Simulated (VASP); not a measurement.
## W (Tungsten): pressure against volume, fitted and tested on a withheld row

System: W (Tungsten), 1 W in the cell, space group Im-3m. From the study “W (Tungsten): structure and properties in VASP”.

Method: LDA; plane waves and PAW (W) (VASP 6.6.1). Settings shared by all rows: PAW datasets (W), PAW release LDA 64, 10×10×10 k-mesh, ENCUT 400 eV, ISMEAR 1, SIGMA 0.2 eV. The k-sampling is coarse for a metal, so the Fermi level, pressures and the shape of the cell carry errors. All values are for a static lattice at zero temperature.

Each row is one run; the cell is scaled evenly and the fractional positions agree within 0.0002.

Computed values, one withheld:

```tsv
volume (Å³/atom)	pressure (GPa)
14.416	24.79
14.723	15.70
15.029	7.47
15.336	0.08
15.643	?
15.95	-12.52
16.256	-17.88
```

Q: What pressure should the row at volume = 15.643 Å³/atom hold? Fit a suitable law to the other rows.

**Law.** The bulk modulus is B = −dP/d ln V, and it changes with volume, so the pressure is fitted as a parabola in u = ln(V/15.336). In symbols, P = c0 + c1 u + c2 u², with pressure in GPa.

**Fit.** Least squares on 6 rows gives c0 = 0.073119, c1 = -352.061 and c2 = 763.437.

```tsv
volume (Å³/atom)	u	computed	fit	computed − fit
14.416	-0.061864	24.79	24.775	0.015
14.723	-0.040792	15.70	15.705	-0.005
15.029	-0.020221	7.47	7.504	-0.034
15.336	0	0.08	0.073	0.007
15.95	0.039256	-12.52	-12.571	0.051
16.256	0.058259	-17.88	-17.846	-0.034
```

At V = 15.336, where u = 0, the slope gives B = −dP/d ln V = 352 GPa. The fit crosses zero pressure at u = 2.1e-4, V = 15.34 Å³/atom.

**Prediction.** At volume = 15.643 Å³/atom, u = 0.019821, so the law predicts -6.605 GPa. The computed value is -6.56 GPa, 0.045 above the prediction (0.7 % of it). The row lies between fitted rows, so this is an interpolation. The miss is 1.5 times the rms residual of the fit, 0.029.

Wall times in the study that this comes from, which may hold more runs than are used here (VASP, SCF, LDA, W, 1 atom, k-mesh 10×10×10, cutoff 400 eV): 7 runs, 1.6 to 2.2 s each, on 2 MPI ranks of Intel Xeon 6975P-C (Granite Rapids), shared host.

[Lines on the potential files, build, host, timing and source positions are cut from VASP's logs without a mark.]

[Logs are printed without paths, hosts, clocks, repeated set-up lines and the standing remarks that a program may print on its own settings, such as how far it seeks lower states.]

[Hosts, paths, dates, database ids (printed as entryN), source tags and the programs' standing remarks are cut or masked in the printed files.]

[A measured line is paired with the nearest computed mode of its activity, which favours agreement.]

[In band tables of VASP the shares of atoms and orbitals are scaled to a sum of 1 inside the atoms' spheres.]
